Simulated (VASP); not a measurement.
# VCrO4 in VASP: single point with PBEsol+U

Aim: the single point of VCrO4 with PBEsol+U.

Program: VASP 6.6.1. These are calculated values, not measurements. Logs are shortened: lines on timing, memory, paths and dates and some standing lists are left out, and cuts for length are marked.

## Step 1: The cell of the first run

The cell holds a repeated cell, 48 atoms: a = 10.245 Å, b = 8.210 Å, c = 9.968 Å, α = 67.81°, β = 47.90°, γ = 64.28°.

## Step 2: Single point, PBEsol+U, collinear spin, antiferromagnetic start

File INCAR:

```
ALGO = Normal
EDIFF = 1E-6
ENCUT = 520
GGA = PS
ISIF = 2
ISMEAR = 0
ISPIN = 2
LASPH = True
LCHARG = True
LDAU = True
LDAUJ = 0 0 0
LDAUL = 2 2 -1
LDAUPRINT = 1
LDAUTYPE = 2
LDAUU = 3 3 0
LELF = True
LMAXMIX = 4
LORBIT = 11
LREAL = Auto
LVHAR = True
LWAVE = False
MAGMOM = 0 0 0 0 0 0 0 0 3 3 3 3 -3 -3 -3 -3 0 0 0 0 0 0 0 0 0 0 0 0 0 0 0 0 0 0 0 0 0 0 0 0 0 0 0 0 0 0 0 0
NBANDS = 230
NELM = 150
NUPDOWN = 0.0
PREC = Accurate
SIGMA = 0.01
```

File KPOINTS:

```
k-points
0
Gamma
  1 1 1
```

File POSCAR:

```
VCrO4
1.0
    0.0000000000      8.2741084100      6.0410801900
    5.5593697300     -0.0000002300      6.0410805100
    5.5593697300      8.2741086400     -0.0000003200
V Cr O
8 8 32
Direct
    0.0523830000      0.6982280000      0.3019420000
    0.0510800000      0.6968800000      0.8033390000
    0.5510940000      0.1967660000      0.3034030000
    0.5523990000      0.1981610000      0.8019780000
    0.4471240000      0.8022330000      0.1979430000
    0.4482910000      0.8035470000      0.6966750000
    0.9482490000      0.3035090000      0.1967180000
    0.9471100000      0.3022110000      0.6979590000
   -0.0002370000      0.0001300000      0.0000090000
   -0.0003380000      0.0001880000      0.5000000000
    0.4996820000      0.5001780000      0.0000410000
    0.4997260000      0.5001680000      0.5000370000
    0.2496930000      0.2501650000      0.2500620000
    0.2496850000      0.2502070000      0.7499740000
    0.7497040000      0.7501920000      0.2499710000
    0.7496950000      0.7501820000      0.7500290000
    0.2535910000      0.9963370000      0.2693700000
    0.2541840000      1.0002220000      0.7689580000
    0.7541780000      0.5001510000      0.2690370000
    0.7536170000      0.4963090000      0.7694050000
    0.2457570000      0.5040220000      0.2306680000
    0.2452350000      0.5002190000      0.7310060000
    0.7453000000      0.0002190000      0.2309580000
    0.7457870000      0.0039810000      0.7306660000
    0.4762020000      0.2692500000      0.4999920000
    0.4802460000      0.2695470000      0.9961470000
    0.9802290000      0.7695620000      0.4961320000
    0.9763630000      0.7692150000      0.9998890000
    0.0232510000      0.2311380000     -0.0000130000
    0.0190880000      0.2307600000      0.5039280000
    0.5191640000      0.7307460000      0.0038940000
    0.5231180000      0.7311800000      0.5000730000
    0.1172810000      0.3520090000      0.1482160000
    0.1177510000      0.3494330000      0.6508240000
    0.6178210000      0.8494340000      0.1506790000
    0.6173260000      0.8521320000      0.6480910000
    0.1023370000      0.8679030000      0.1322340000
    0.1017810000      0.8661590000      0.6339360000
    0.6017270000      0.3660850000      0.1340620000
    0.6022140000      0.3678550000      0.6323200000
    0.3820150000      0.1482170000      0.3520380000
    0.3817540000      0.1511510000      0.8489480000
    0.8817220000      0.6511410000      0.3490700000
    0.8820470000      0.6482760000      0.8519460000
    0.3975180000      0.6325100000      0.3675620000
    0.3976720000      0.6342210000      0.8660230000
    0.8974490000      0.1341840000      0.3660900000
    0.8974220000      0.1325460000      0.8676240000
```

Potentials or basis: VASP PAW PBE potentials, release 64 (V_sv, Cr_pv, O).

The run is started by

```sh
cat potpaw_PBE.64/V_sv/POTCAR potpaw_PBE.64/Cr_pv/POTCAR potpaw_PBE.64/O/POTCAR > POTCAR
mpirun -np 1 vasp_gam > vasp.out
```

OUTCAR:

```text
EDIFF = 1E-6
   ENCUT = 520
   GGA = PS
   ISIF = 2
   ISMEAR = 0
   ISPIN = 2
   LASPH = True
   LORBIT = 11
   LREAL = Auto
   NELM = 150
   NUPDOWN = 0.0
   PREC = Accurate

 ion  position               nearest neighbor table
   1  0.052  0.698  0.302-  37 1.66  43 1.67  27 1.79  21 1.79
   2  0.051  0.697  0.803-  44 1.65  38 1.65  28 1.80  22 1.80
   3  0.551  0.197  0.303-  41 1.65  39 1.65  23 1.80  25 1.80
   4  0.552  0.198  0.802-  40 1.66  42 1.67  24 1.79  26 1.79
   5  0.447  0.802  0.198-  45 1.66  35 1.67  31 1.79  17 1.79
   6  0.448  0.804  0.697-  36 1.65  46 1.65  32 1.80  18 1.80
   7  0.948  0.304  0.197-  33 1.65  47 1.65  19 1.80  29 1.80
   8  0.947  0.302  0.698-  48 1.66  34 1.67  30 1.79  20 1.79
   9  1.000  0.000  0.000-  48 1.95  37 1.95  28 2.01  23 2.01  18 2.01  29 2.01  15 3.02  14 3.02
[... 33 lines left out ...]
  35  0.618  0.849  0.151-   5 1.67  15 1.92
  36  0.617  0.852  0.648-   6 1.65  16 1.95
  37  0.102  0.868  0.132-   1 1.66   9 1.95
  38  0.102  0.866  0.634-   2 1.65  10 1.96
[... 8 lines left out ...]
  47  0.897  0.134  0.366-   7 1.65  10 1.96
  48  0.897  0.133  0.868-   8 1.66   9 1.95

  LATTYP: Found a face centered orthorhombic cell.
 ALAT       =    11.1187394600
 B/A-ratio  =     1.0866484518
 C/A-ratio  =     1.4883177486

  Lattice vectors:

 A1 = (   0.0000000000,   8.2741088700,  -6.0410808300)
 A2 = (   5.5593697300,   8.2741086400,  -0.0000003200)
 A3 = (   5.5593697300,   0.0000002300,  -6.0410805100)

Analysis of symmetry for initial positions (statically):
=====================================================================
 Subroutine PRICEL returns:
 Original cell was already a primitive cell.

 Routine SETGRP: Setting up the symmetry group for a
 face centered orthorhombic supercell.

 Subroutine GETGRP returns: Found  1 space group operations
 (whereof  1 operations were pure point group operations)
 out of a pool of  8 trial point group operations.

The static configuration has the point symmetry C_1 .

Analysis of symmetry for dynamics (positions and initial velocities):
=====================================================================
 Subroutine PRICEL returns:
 Original cell was already a primitive cell.

 Routine SETGRP: Setting up the symmetry group for a
 face centered orthorhombic supercell.

 Subroutine GETGRP returns: Found  1 space group operations
 (whereof  1 operations were pure point group operations)
 out of a pool of  8 trial point group operations.

The dynamic configuration has the point symmetry C_1 .

Analysis of structural, dynamic, and magnetic symmetry:
=====================================================================
 Subroutine PRICEL returns:
 Original cell was already a primitive cell.

 Routine SETGRP: Setting up the symmetry group for a
 face centered orthorhombic supercell.

 Subroutine GETGRP returns: Found  1 space group operations
 (whereof  1 operations were pure point group operations)
 out of a pool of  8 trial point group operations.

The overall configuration has the point symmetry C_1 .

 Subroutine INISYM returns: Found  1 space group operations
 (whereof  1 operations are pure point group operations),
 and found     1 'primitive' translations

[... 176 lines left out ...]
   EFERMI =   0.00;   METHOD = LEGACY
   ISMEAR =     0;   SIGMA  =   0.01  broadening in eV -4-tet -1-fermi 0-gaus
   EFERMI_NEDOS =   21; number of points for ismear=-14 and -15
   IALGO  =     38    algorithm
   IMIX   =      4    mixing-type and parameters
     AMIX     =   0.40;   BMIX     =  1.00
     AMIX_MAG =   1.60;   BMIX_MAG =  1.00
  volume/ion in A,a.u.               =      11.58        78.14
  Fermi-wavevector in a.u.,A,eV,Ry     =   1.457269  2.753839 28.893780  2.123633
  Thomas-Fermi vector in A             =   2.574090
   LORBIT       =     11    0 simple, 1 ext, 2 COOP (PROOUT), +10 PAW based schemes
 LDA+U is selected, type is set to LDAUTYPE =  2
   angular momentum for each species LDAUL =     2    2   -1
   U (eV)           for each species LDAUU =   3.0  3.0  0.0
   J (eV)           for each species LDAUJ =   0.0  0.0  0.0
   GGA     = PS    functional components
   LHFCALC =     F    Hartree Fock is set to
   AEXX    =    0.0000 exact exchange contribution
   IVDW    =     0    specifies the selected vdW correction
   LEPSILON=     F    determine dielectric tensor
   LRPA    =     F    only Hartree local field effects (RPA)
 spin polarized calculation
 Gauss-broadening in eV      SIGMA  =   0.01
  energy-cutoff  :      520.00
  volume of cell :      555.77
 maximum number of plane-waves:      7501
 NGX is ok and might be reduce to    80
   NGX = 39   NGY = 31   NGZ = 37

atom =   1  type =  1  l = 2

 onsite density matrix

spin component  1
[... 512 lines left out ...]
  o =  0.0426  v = -0.0000 -0.2131 -0.8482  0.0000  0.4849  0.0000  0.0000  0.0000  0.0000  0.0000      0.0000  0.0000  0.0000  0.0000  0.0000  0.0000  0.0000  0.0000  0.0000  0.0000
  o =  0.0562  v =  0.9870 -0.0041  0.0002  0.1607 -0.0014  0.0000  0.0000  0.0000  0.0000  0.0000      0.0000  0.0000  0.0000  0.0000  0.0000  0.0000  0.0000  0.0000  0.0000  0.0000
  o =  0.0583  v =  0.0043  0.9470 -0.0572  0.0005  0.3161  0.0000  0.0000  0.0000  0.0000  0.0000      0.0000  0.0000  0.0000  0.0000  0.0000  0.0000  0.0000  0.0000  0.0000  0.0000
  o =  0.2075  v = -0.1607  0.0006 -0.0008  0.9870 -0.0013  0.0000  0.0000  0.0000  0.0000  0.0000      0.0000  0.0000  0.0000  0.0000  0.0000  0.0000  0.0000  0.0000  0.0000  0.0000
  o =  0.2305  v =  0.0002  0.2404 -0.5266 -0.0016 -0.8154  0.0000  0.0000  0.0000  0.0000  0.0000      0.0000  0.0000  0.0000  0.0000  0.0000  0.0000  0.0000  0.0000  0.0000  0.0000
  o =  0.3029  v =  0.0000  0.0000  0.0000  0.0000  0.0000  0.1580 -0.0027  0.0059 -0.9874  0.0093      0.0000  0.0000  0.0000  0.0000  0.0000  0.0000  0.0000  0.0000  0.0000  0.0000
  o =  0.3077  v =  0.0000  0.0000  0.0000  0.0000  0.0000  0.0017  0.2241 -0.5265 -0.0112 -0.8200      0.0000  0.0000  0.0000  0.0000  0.0000  0.0000  0.0000  0.0000  0.0000  0.0000
  o =  0.9252  v =  0.0000  0.0000  0.0000  0.0000  0.0000  0.9874 -0.0002  0.0000  0.1580 -0.0002      0.0000  0.0000  0.0000  0.0000  0.0000  0.0000  0.0000  0.0000  0.0000  0.0000
  o =  0.9337  v =  0.0000  0.0000  0.0000  0.0000  0.0000  0.0001  0.7196  0.6569 -0.0001 -0.2251      0.0000  0.0000  0.0000  0.0000  0.0000  0.0000  0.0000  0.0000  0.0000  0.0000
  o =  0.9397  v =  0.0000  0.0000  0.0000  0.0000  0.0000 -0.0003 -0.6572  0.5397  0.0000 -0.5261      0.0000  0.0000  0.0000  0.0000  0.0000  0.0000  0.0000  0.0000  0.0000  0.0000

 number of electron     392.0000012 magnetization      -0.0000001

 Free energy of the ion-electron system (eV)
  ---------------------------------------------------
  ext. energy  EPLUGINS =         0.00000000
  ---------------------------------------------------
  free energy    TOTEN  =      -390.46154180 eV

  energy without entropy =     -390.46154180  energy(sigma->0) =     -390.46154180

 E-fermi :   3.2374     XC(G=0): -10.8817

 val. band max:        3.1217629453   @ k =   0.0000   0.0000   0.0000
 cond. band min:       5.2726926019   @ k =   0.0000   0.0000   0.0000
 fundamental gap:      2.1509296566
 Fermi energy:         2.9851674302

 spin component 1

 k-point     1 :       0.0000    0.0000    0.0000
  band No.  band energies     occupation
      1     -61.5521      1.00000
      2     -61.5519      1.00000
      3     -61.5515      1.00000
      4     -61.5514      1.00000
      5     -61.5513      1.00000
      6     -61.5512      1.00000
[... 200 lines left out ...]
    207       5.8432      0.00000
    208       6.0196      0.00000
 Fermi energy:         3.2374492722

 spin component 2

 k-point     1 :       0.0000    0.0000    0.0000
  band No.  band energies     occupation
      1     -61.5646      1.00000
      2     -61.5644      1.00000
      3     -61.5641      1.00000
      4     -61.5639      1.00000
      5     -61.5639      1.00000
      6     -61.5632      1.00000
[... 200 lines left out ...]
    207       6.0022      0.00000
    208       6.0634      0.00000
 [bands above 208 left out]

------------------------ aborting loop because EDIFF is reached ----------------------------------------

  FORCE on cell =-STRESS in cart. coord.  units (eV):
  Direction    XX          YY          ZZ          XY          YZ          ZX
  --------------------------------------------------------------------------------------
  -------------------------------------------------------------------------------------
  Total        7.7981293     11.8537654     13.2786757     -0.0120548     -0.9310957      0.0022416
  in kB       22.4806890     34.1724026     38.2801782     -0.0347519     -2.6841915      0.0064620
  external PRESSURE =      31.6444232 kB  Pullay stress =       0.0000000 kB

 VOLUME and BASIS-vectors are now :
 -----------------------------------------------------------------------------
  energy-cutoff  :      520.00
  volume of cell :      555.77
      direct lattice vectors                 reciprocal lattice vectors
     0.000000000  8.274108410  6.041080190    -0.089938253  0.060429473  0.082766653
     5.559369730 -0.000000230  6.041080510     0.089938253 -0.060429467  0.082766648
     5.559369730  8.274108640 -0.000000320     0.089938253  0.060429467 -0.082766648

 POSITION                                       TOTAL-FORCE (eV/Angst)
 -----------------------------------------------------------------------------------
      5.56031      2.93172      4.53450         0.002958      0.074956     -0.289571
      8.34027      7.06956      4.51849        -0.010022      0.977025      0.021628
      2.78062      7.07020      4.51788         0.005503      0.973054      0.019777
      5.56014     11.20626      4.53419         0.006733      0.062529     -0.297568
      5.56035      5.33735      7.54747         0.003732     -0.072962      0.292865
      8.34029      9.47357      7.56245         0.000588     -0.972543     -0.014829
[... 40 lines left out ...]
      2.78121     10.45466      6.23218         0.001480      0.441897     -0.576974
      5.56031     14.60418      6.22212         0.000324      0.204737     -0.467194
 -----------------------------------------------------------------------------------
    total drift:                               -0.003181      0.001536      0.023503

  FREE ENERGIE OF THE ION-ELECTRON SYSTEM (eV)
  ---------------------------------------------------
  free  energy   TOTEN  =      -390.4615418032 eV

  energy  without entropy=     -390.4615418032  energy(sigma->0) =     -390.46154180

 total charge

# of ion       s       p       d       tot
------------------------------------------
    1        2.414   6.449   3.224  12.088
    2        2.415   6.449   3.230  12.094
    3        2.415   6.449   3.230  12.094
    4        2.414   6.449   3.224  12.088
    5        2.414   6.449   3.224  12.088
    6        2.415   6.449   3.230  12.094
[... 40 lines left out ...]
   47        1.585   3.437   0.000   5.022
   48        1.585   3.437   0.000   5.022
--------------------------------------------------
tot         71.997 213.183  57.647 342.827

 magnetization (x)

# of ion       s       p       d       tot
------------------------------------------
    1       -0.000  -0.000  -0.011  -0.012
    2       -0.000  -0.000  -0.012  -0.013
    3       -0.000  -0.000  -0.012  -0.013
    4       -0.000  -0.000  -0.012  -0.012
    5       -0.000  -0.000  -0.011  -0.012
    6       -0.000  -0.000  -0.012  -0.013
[... 40 lines left out ...]
   47       -0.002  -0.029   0.000  -0.031
   48       -0.002  -0.030   0.000  -0.032
--------------------------------------------------
tot          0.002   0.005  -0.008  -0.000
```

Run time: 15 min. Hardware: 1 thread of AMD EPYC 7R13 (Zen 3), shared host; peak memory 1.1 GiB.

Results:

```
Free energy                                           : -390.4615 eV
Pressure                                              : 3.2 GPa
Largest force                                         : 0.977 eV/Å
Net moment                                            : 0.00 μB per cell
Site moments                                          : V -0.01; Cr +2.85, -2.85, -2.81 (each value once); O +0.00, -0.00, +0.03, +0.04, -0.03 (each value once) μB
Valence electrons inside the program's atomic spheres : V 12.09; Cr 10.60, 10.62, 10.71 (each value once); O 5.04, 5.03, 5.02 (each value once)
```

Forces in eV/Å, atoms in the order of the input:
```
V    0.003  0.075 -0.290
V   -0.010  0.977  0.022
V    0.006  0.973  0.020
V    0.007  0.063 -0.298
V    0.004 -0.073  0.293
V    0.001 -0.973 -0.015
V   -0.014 -0.973 -0.017
V    0.006 -0.066  0.300
Cr   0.003  0.001  0.010
Cr  -0.003 -0.002  0.000
Cr  -0.005  0.002 -0.001
Cr   0.000  0.002 -0.001
Cr  -0.003  0.000 -0.001
Cr   0.004  0.001  0.006
Cr   0.002  0.001  0.006
Cr  -0.005 -0.003 -0.002
O    0.213 -0.176 -0.011
O   -0.354  0.017 -0.397
O   -0.346  0.011 -0.390
O    0.216 -0.179 -0.011
O   -0.217  0.179  0.013
O    0.354 -0.017  0.393
O    0.346 -0.011  0.386
O   -0.216  0.179  0.014
O   -0.357 -0.011  0.394
O    0.220  0.181  0.011
O    0.217  0.180  0.013
O   -0.344 -0.009  0.383
O    0.361  0.013 -0.398
O   -0.220 -0.182 -0.008
O   -0.216 -0.182 -0.011
O    0.345  0.009 -0.387
O   -0.002  0.359  0.595
O   -0.002 -0.428  0.122
O    0.001 -0.413  0.128
O   -0.003  0.359  0.593
O    0.000 -0.208  0.455
O   -0.001 -0.439  0.580
O   -0.002 -0.442  0.584
O    0.001 -0.206  0.463
O    0.001 -0.360 -0.595
O    0.003  0.431 -0.128
O    0.001  0.412 -0.134
O    0.003 -0.358 -0.595
O    0.003  0.201 -0.465
O    0.002  0.438 -0.584
O    0.001  0.442 -0.577
O    0.000  0.205 -0.467
```

Eigenvalues of the final occupation matrices:
```
    site  spin  trace               eigenvalues
site 1 d     1   1.63  0.24 0.25 0.33 0.36 0.45
site 1 d     2   1.64  0.24 0.25 0.34 0.37 0.45
site 2 d     1   1.63  0.24 0.25 0.33 0.37 0.45
site 2 d     2   1.65  0.24 0.25 0.33 0.37 0.45
site 3 d     1   1.63  0.24 0.25 0.33 0.37 0.45
site 3 d     2   1.65  0.24 0.25 0.33 0.37 0.45
site 4 d     1   1.63  0.24 0.25 0.33 0.36 0.45
site 4 d     2   1.64  0.24 0.25 0.34 0.36 0.45
site 5 d     1   1.63  0.24 0.25 0.33 0.36 0.45
site 5 d     2   1.64  0.24 0.25 0.34 0.36 0.45
site 6 d     1   1.63  0.24 0.25 0.33 0.37 0.45
site 6 d     2   1.65  0.24 0.25 0.33 0.37 0.45
```

Caveat: the k points lie up to 0.86 Å⁻¹ apart, too coarse for converged energies, forces and pressures; the PAW data sets were made with another functional, which shifts forces and pressure a little; the total moment is fixed, so each spin has its own Fermi level.
